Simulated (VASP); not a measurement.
# HoO (P-6m2) in VASP: notebook, part 2 of 3

VASP 6.6.1.

## 3. Relaxation of cell and atoms, PBE

This run uses another cell than the first one, of 18.12 Å³/atom.

File INCAR:

```
SYSTEM = HoO
PREC     = Accurate       ! precision mode
ENCUT    = 600            ! plane-wave cutoff, eV
EDIFF    = 1E-7           ! SCF threshold, eV
ISMEAR   = 0              ! smearing method
SIGMA    = 0.1            ! smearing width, eV
LREAL    = .FALSE.        ! projectors in reciprocal space
LASPH    = .TRUE.         ! aspherical terms in the spheres
NELM     = 200            ! most SCF steps
ALGO     = Normal         ! electronic algorithm
ISIF     = 3              ! what is computed and relaxed
LWAVE    = .FALSE.        ! write WAVECAR
LCHARG   = .FALSE.        ! write CHGCAR
GGA      = PE             ! functional
IBRION   = 2              ! ionic algorithm
NSW      = 90             ! ionic steps
EDIFFG   = -0.04          ! ionic threshold
GGA_COMPAT= .FALSE.      
NELMIN   = 4            
LMAXMIX  = 6              ! l up to which the mixer works
```

File KPOINTS:

```
regular mesh
0
G
  6 6 4
  0 0 0
```

File POSCAR:

```
HoO
1.0
    3.1547250000      0.0000000000      0.0000000000
   -1.5773625000      2.7320719900      0.0000000000
    0.0000000000      0.0000000000      4.2042769400
Ho O
1 1
Direct
    0.0000000000      0.0000000000      0.0000000000
    0.6666666700      0.3333333300      0.5000000000
```

Potentials or basis: VASP PAW PBE potentials, release 64 (Ho_3, O), 4f in core.

On the command line:

```console
$ cat potpaw_PBE.64/Ho_3/POTCAR potpaw_PBE.64/O/POTCAR > POTCAR
$ mpirun -np 1 vasp_std > vasp.out
```

OUTCAR:

```text
SYSTEM = HoO
   PREC = Accurate
   ENCUT = 600
   EDIFF = 1E-7
   ISMEAR = 0
   LREAL = .FALSE.
   LASPH = .TRUE.
   NELM = 200
   ISIF = 3
   GGA = PE
   IBRION = 2
   NSW = 90
   EDIFFG = -0.04
   NELMIN = 4

 ion  position               nearest neighbor table
   1  0.000  0.000  0.000-   2 2.78   2 2.78   2 2.78   2 2.78   2 2.78   2 2.78
   2  0.667  0.333  0.500-   1 2.78   1 2.78   1 2.78   1 2.78   1 2.78   1 2.78

  LATTYP: Found a hexagonal cell.
 ALAT       =     3.1547250000
 C/A-ratio  =     1.3326920540

  Lattice vectors:

 A1 = (   3.1547250000,   0.0000000000,   0.0000000000)
 A2 = (  -1.5773625000,   2.7320719900,   0.0000000000)
 A3 = (   0.0000000000,   0.0000000000,   4.2042769400)

Analysis of symmetry for initial positions (statically):
=====================================================================
 Subroutine PRICEL returns:
 Original cell was already a primitive cell.

 Routine SETGRP: Setting up the symmetry group for a
 hexagonal supercell.

 Subroutine GETGRP returns: Found 12 space group operations
 (whereof 12 operations were pure point group operations)
 out of a pool of 24 trial point group operations.

The static configuration has the point symmetry D_3h.

Analysis of symmetry for dynamics (positions and initial velocities):
=====================================================================
 Subroutine PRICEL returns:
 Original cell was already a primitive cell.

 Routine SETGRP: Setting up the symmetry group for a
 hexagonal supercell.

 Subroutine GETGRP returns: Found 12 space group operations
 (whereof 12 operations were pure point group operations)
 out of a pool of 24 trial point group operations.

The dynamic configuration has the point symmetry D_3h.

 Subroutine INISYM returns: Found 12 space group operations
 (whereof 12 operations are pure point group operations),
 and found     1 'primitive' translations
[... 100 lines left out ...]
   TEBEG  =    0.0;   TEEND  =   0.0 temperature during run
   PSTRESS=    0.0 pullay stress
   NELECT =      15.0000    total number of electrons
   NUPDOWN=      -1.0000    fix difference up-down
   EMIN   =  10.00;   EMAX   =-10.00  energy-range for DOS
   EFERMI =   0.00;   METHOD = LEGACY
   ISMEAR =     0;   SIGMA  =   0.10  broadening in eV -4-tet -1-fermi 0-gaus
   EFERMI_NEDOS =   21; number of points for ismear=-14 and -15
   IALGO  =     38    algorithm
   IMIX   =      4    mixing-type and parameters
     AMIX     =   0.40;   BMIX     =  1.00
     AMIX_MAG =   1.60;   BMIX_MAG =  1.00
  volume/ion in A,a.u.               =      18.12       122.27
  Fermi-wavevector in a.u.,A,eV,Ry     =   1.220085  2.305627 20.253750  1.488609
  Thomas-Fermi vector in A             =   2.355315
   LORBIT       =      0    0 simple, 1 ext, 2 COOP (PROOUT), +10 PAW based schemes
   GGA     = PE    functional components
   LHFCALC =     F    Hartree Fock is set to
   AEXX    =    0.0000 exact exchange contribution
   IVDW    =     0    specifies the selected vdW correction
   LEPSILON=     F    determine dielectric tensor
   LRPA    =     F    only Hartree local field effects (RPA)
 conjugate gradient relaxation of ions
 non-spin polarized calculation
 Gauss-broadening in eV      SIGMA  =   0.10
  energy-cutoff  :      600.00
  volume of cell :       36.24
 maximum number of plane-waves:      1241
 NGX is ok and might be reduce to    28
   NGX = 13   NGY = 13   NGZ = 17

--------------------------------------- Ionic step        1  -------------------------------------------

 number of electron      15.0000002 magnetization

 Free energy of the ion-electron system (eV)
  ---------------------------------------------------
  ext. energy  EPLUGINS =         0.00000000
  ---------------------------------------------------
  free energy    TOTEN  =       -12.22172997 eV

  energy without entropy =      -12.20715844  energy(sigma->0) =      -12.21444421

------------------------ aborting loop because EDIFF is reached ----------------------------------------

  FORCE on cell =-STRESS in cart. coord.  units (eV):
  Direction    XX          YY          ZZ          XY          YZ          ZX
  --------------------------------------------------------------------------------------
  -------------------------------------------------------------------------------------
  Total        2.1128877      2.1128877    -14.7311476      0.0000000     -0.0000000      0.0000000
  in kB       93.4204677     93.4204676   -651.3316806      0.0000000     -0.0000000      0.0000000
  external PRESSURE =    -154.8302484 kB  Pullay stress =       0.0000000 kB
[... 203 lines left out ...]
--------------------------------------- Ionic step        7  -------------------------------------------

 number of electron      14.9999999 magnetization

 Free energy of the ion-electron system (eV)
  ---------------------------------------------------
  ext. energy  EPLUGINS =         0.00000000
  ---------------------------------------------------
  free energy    TOTEN  =       -14.53062882 eV

  energy without entropy =      -14.52281591  energy(sigma->0) =      -14.52672237

 E-fermi :   6.0022     XC(G=0): -11.5560

 val. band max:        5.8585788772   @ k =   0.5000   0.0000   0.2500
 cond. band min:       6.0081828832   @ k =   0.1667   0.1667   0.2500
 fundamental gap:      0.1496040060
 Fermi energy:         6.0022192958

 k-point     1 :       0.0000    0.0000    0.0000
  band No.  band energies     occupation
      1     -17.9579      2.00000
      2     -17.9579      2.00000
      3     -17.9504      2.00000
      4     -14.1403      2.00000
      5       0.9362      2.00000
      6       0.9362      2.00000
      7       1.6609      2.00000
      8       3.9126      2.00000
      9       5.8272      1.98669
     10       9.5589      0.00000
     11       9.5589      0.00000
[... 307 lines left out ...]
  FREE ENERGIE OF THE ION-ELECTRON SYSTEM (eV)
  ---------------------------------------------------
  free  energy   TOTEN  =       -14.5306288242 eV

  energy  without entropy=      -14.5228159085  energy(sigma->0) =      -14.52672237

 reached required accuracy - stopping structural energy minimisation
```

OSZICAR:

```text
N       E                     dE             d eps       ncg     rms          rms(c)
DAV:   1     0.101692432246E+03    0.10169E+03   -0.72862E+03   486   0.139E+03
DAV:   2    -0.229347460657E+01   -0.10399E+03   -0.99165E+02   734   0.409E+02
DAV:   3    -0.137446786269E+02   -0.11451E+02   -0.10912E+02   775   0.117E+02
[... 65 lines left out ...]
DAV:   2    -0.145309347281E+02    0.94777E-03   -0.34861E-03   718   0.553E-01    0.114E-01
DAV:   3    -0.145307122709E+02    0.22246E-03   -0.37606E-04   767   0.263E-01    0.929E-02
DAV:   4    -0.145306304307E+02    0.81840E-04   -0.17242E-04   732   0.176E-01    0.337E-02
DAV:   5    -0.145306288439E+02    0.15868E-05   -0.52681E-06   558   0.237E-02    0.179E-03
DAV:   6    -0.145306288242E+02    0.19748E-07   -0.34915E-07   532   0.709E-03
   7 F= -.14530629E+02 E0= -.14526722E+02  d E =-.175801E-03
```

CONTCAR:

```text
HoO
   1.00000000000000
     3.2528677392051830    0.0000000000000000    0.0000000000000000
    -1.6264338696025915    2.8170660951693942   -0.0000000000000000
    -0.0000000000000000    0.0000000000000000    3.1066831628868554
  Ho              O
     1     1
Direct
     0.0000000000000000    0.0000000000000000    0.0000000000000000
     0.6666666699999979    0.3333333300000021    0.5000000000000000

  0.00000000E+00  0.00000000E+00  0.00000000E+00
  0.00000000E+00  0.00000000E+00  0.00000000E+00
```

Wall time 33 s (1 thread of Intel Xeon 6975P-C (Granite Rapids), shared host); peak memory 0.2 GiB.

Results:

* Free energy: -14.5306 eV
* Relaxed volume: 14.23 Å³/atom
* Relaxed cell: a = 3.253 Å, b = 3.253 Å, c = 3.107 Å, α = 90.00°, β = 90.00°, γ = 120.00°
* Space group after relaxing (to 0.1 Å): P-6m2 (No. 187)
* Energy gained by relaxing: 1154.4 meV/atom
* Ionic steps: 7
* Pressure after relaxing: -0.1 GPa
* Band gap on the k mesh: zero (an odd number of electrons rules out a gap without spin polarisation)

The path:
```
step  energy change (eV)  largest force (eV/Å)  pressure (GPa)  volume (Å³)
   1              0.0000                0.0000          -15.48        36.24
   2             -1.8208                0.0000           20.31        25.80
   3             -2.3066                0.0000           -1.73        28.83
   4             -2.3063                0.0000           -0.94        28.67
   5             -2.3087                0.0000            0.52        28.34
   6             -2.3087                0.0000            0.40        28.37
   7             -2.3089                0.0000           -0.11        28.47
```

Final structure:
```
Ho O
1.0
     3.25287    0.00000    0.00000
    -1.62643    2.81707    0.00000
     0.00000    0.00000    3.10668
Ho O
1 1
Direct
  0.00000 0.00000 0.00000
  0.66667 0.33333 0.50000
```

Caveat: the k points lie up to 0.51 Å⁻¹ apart in the final cell, too coarse for converged energies and pressures of a metal; the volume moved by over 15 % at a fixed basis, so the end points are rough; spin-orbit coupling is left out, which moves the levels of the heavy elements; the 4f electrons are frozen in the core, so they carry no moment and show no levels; an odd number of electrons without spin polarisation forces a metal; a magnetic or distorted state may lie lower; the run has no spin polarisation. With open d or f shells a metallic result of PBE can be an artefact of self-interaction; +U or a hybrid may open a gap.

## 4. Relaxation of cell and atoms, PBE

This run uses another cell than the first one, of 14.14 Å³/atom.

File INCAR:

```
PREC     = Accurate       # precision mode
ENCUT    = 600            # plane-wave cutoff, eV
EDIFF    = 1E-7           # SCF threshold, eV
ISMEAR   = 0              # smearing method
SIGMA    = 0.1            # smearing width, eV
LREAL    = False          # projectors in reciprocal space
LASPH    = True           # aspherical terms in the spheres
NELM     = 200            # most SCF steps
ALGO     = Normal         # electronic algorithm
ISIF     = 3              # what is computed and relaxed
LWAVE    = False          # write WAVECAR
LCHARG   = False          # write CHGCAR
GGA      = PE             # functional
IBRION   = 2              # ionic algorithm
NSW      = 90             # ionic steps
EDIFFG   = -0.04          # ionic threshold
GGA_COMPAT= False        
NELMIN   = 4            
LMAXMIX  = 6              # l up to which the mixer works
```

File KPOINTS:

```
regular mesh
0
Gamma
  6 6 6
```

File POSCAR:

```
HoO
1.0
    3.2471170357      0.0000000000      0.0000000000
   -1.6235585179      2.8120858420      0.0000000000
    0.0000000000      0.0000000000      3.0965593402
Ho O
1 1
Direct
    0.0000000000      0.0000000000      0.0000000000
    0.6666666667      0.3333333333      0.5000000000
```

On the command line:

```console
$ cat potpaw_PBE.64/Ho_3/POTCAR potpaw_PBE.64/O/POTCAR > POTCAR
$ mpirun -np 1 vasp_std > vasp.out
```

It took 11 s on 1 thread of Intel Xeon 6975P-C (Granite Rapids), shared host; peak memory 0.17 GiB.

Results (log left out):

| Item | Value |
| --- | --- |
| Free energy | -14.5271 eV |
| Relaxed volume | 14.20 Å³/atom |
| Relaxed cell | a = 3.259 Å, b = 3.259 Å, c = 3.088 Å, α = 90.00°, β = 90.00°, γ = 120.00° |
| Space group after relaxing (to 0.1 Å) | P-6m2 (No. 187) |
| Energy gained by relaxing | 0.3 meV/atom |
| Ionic steps | 2 |
| Pressure after relaxing | -0.2 GPa |
| Band gap on the k mesh | zero (an odd number of electrons rules out a gap without spin polarisation) |

The path:
| step | energy change (eV) | largest force (eV/Å) | pressure (GPa) | volume (Å³) |
| --- | --- | --- | --- | --- |
| 1 | 0.0000 | 0.0000 | 0.36 | 28.28 |
| 2 | -0.0006 | 0.0000 | -0.23 | 28.40 |

Final structure:
```
Ho O
1.0
     3.25902    0.00000    0.00000
    -1.62951    2.82240    0.00000
     0.00000    0.00000    3.08799
Ho O
1 1
Direct
  0.00000 0.00000 0.00000
  0.66667 0.33333 0.50000
```

Levels at points of the mesh, in eV from the Fermi level:
```csv
k point,band 4,band 5,band 6,band 7,band 8,band 9,band 10,band 11
"(0.00, 0.00, 0.00)",-20.20,-5.15,-5.15,-4.37,-2.07,-0.24,3.58,3.58
"(0.50, 0.00, 0.00)",-19.07,-7.08,-5.32,-4.63,-1.37,2.99,5.33,5.39
"(0.00, 0.00, 0.50)",-18.65,-7.68,-4.91,-4.91,1.70,1.98,1.98,4.03
"(0.50, 0.00, 0.50)",-19.61,-6.43,-5.96,-5.80,0.58,2.66,6.04,7.09
```

Caveat: the k points lie up to 0.37 Å⁻¹ apart in the final cell, too coarse for converged energies and pressures of a metal; spin-orbit coupling is left out, which moves the levels of the heavy elements; the 4f electrons are frozen in the core, so they carry no moment and show no levels; an odd number of electrons without spin polarisation forces a metal; a magnetic or distorted state may lie lower; the run has no spin polarisation.

## 5. Single point, PBE

File INCAR:

```
SYSTEM = HoO
PREC = Accurate
ENCUT = 600
EDIFF = 1E-6
ISMEAR = 0
SIGMA = 0.1
LREAL = .FALSE.
LASPH = .TRUE.
NELM = 200
ALGO = Normal
ISIF = 2
LWAVE = .FALSE.
LCHARG = .FALSE.
GGA = PE
NBANDS = 14
GGA_COMPAT = .FALSE.
LMAXMIX = 6
```

File KPOINTS:

```
regular mesh
0
G
  18 18 18
  0 0 0
```

File POSCAR:

```
HoO
1.0
    3.2394749067      0.0000000000      0.0000000000
   -1.6197374534      2.8054675641      0.0000000000
    0.0000000000      0.0000000000      3.0994368383
Ho O
1 1
Direct
    0.0000000000      0.0000000000      0.0000000000
    0.6666666667      0.3333333333      0.5000000000
```

On the command line:

```console
$ cat potpaw_PBE.64/Ho_3/POTCAR potpaw_PBE.64/O/POTCAR > POTCAR
$ mpirun -np 1 vasp_std > vasp.out
```

Wall time 71 s (1 thread of Intel Xeon 6975P-C (Granite Rapids), shared host); peak memory 0.32 GiB.

The run converged. Its results:

| Property | Result |
| --- | --- |
| Free energy | -14.5322 eV |
| Pressure | 0.8 GPa |
| Band gap on the k mesh | zero (an odd number of electrons rules out a gap without spin polarisation) |

Levels at points of the mesh, in eV from the Fermi level:
| k point | band 5 | band 6 | band 7 | band 8 | band 9 | band 10 |
| --- | --- | --- | --- | --- | --- | --- |
| (0.00, 0.00, 0.00) | -5.14 | -5.14 | -4.41 | -2.13 | -0.15 | 3.57 |
| (0.50, 0.00, 0.00) | -7.13 | -5.40 | -4.64 | -1.41 | 3.09 | 5.28 |
| (0.00, 0.00, 0.50) | -7.71 | -4.91 | -4.91 | 1.64 | 1.97 | 1.97 |
| (0.50, 0.00, 0.50) | -6.45 | -6.01 | -5.81 | 0.55 | 2.70 | 6.13 |

Caveat: spin-orbit coupling is left out, which moves the levels of the heavy elements; the 4f electrons are frozen in the core, so they carry no moment and show no levels; an odd number of electrons without spin polarisation forces a metal; a magnetic or distorted state may lie lower; the run has no spin polarisation. Spin polarisation is off, so any magnetic state and its effect on volume and gap are missing.

(Continued in part 3 of 3.)

The gap in the log of VASP goes by the Fermi energy; the results here count the filled bands.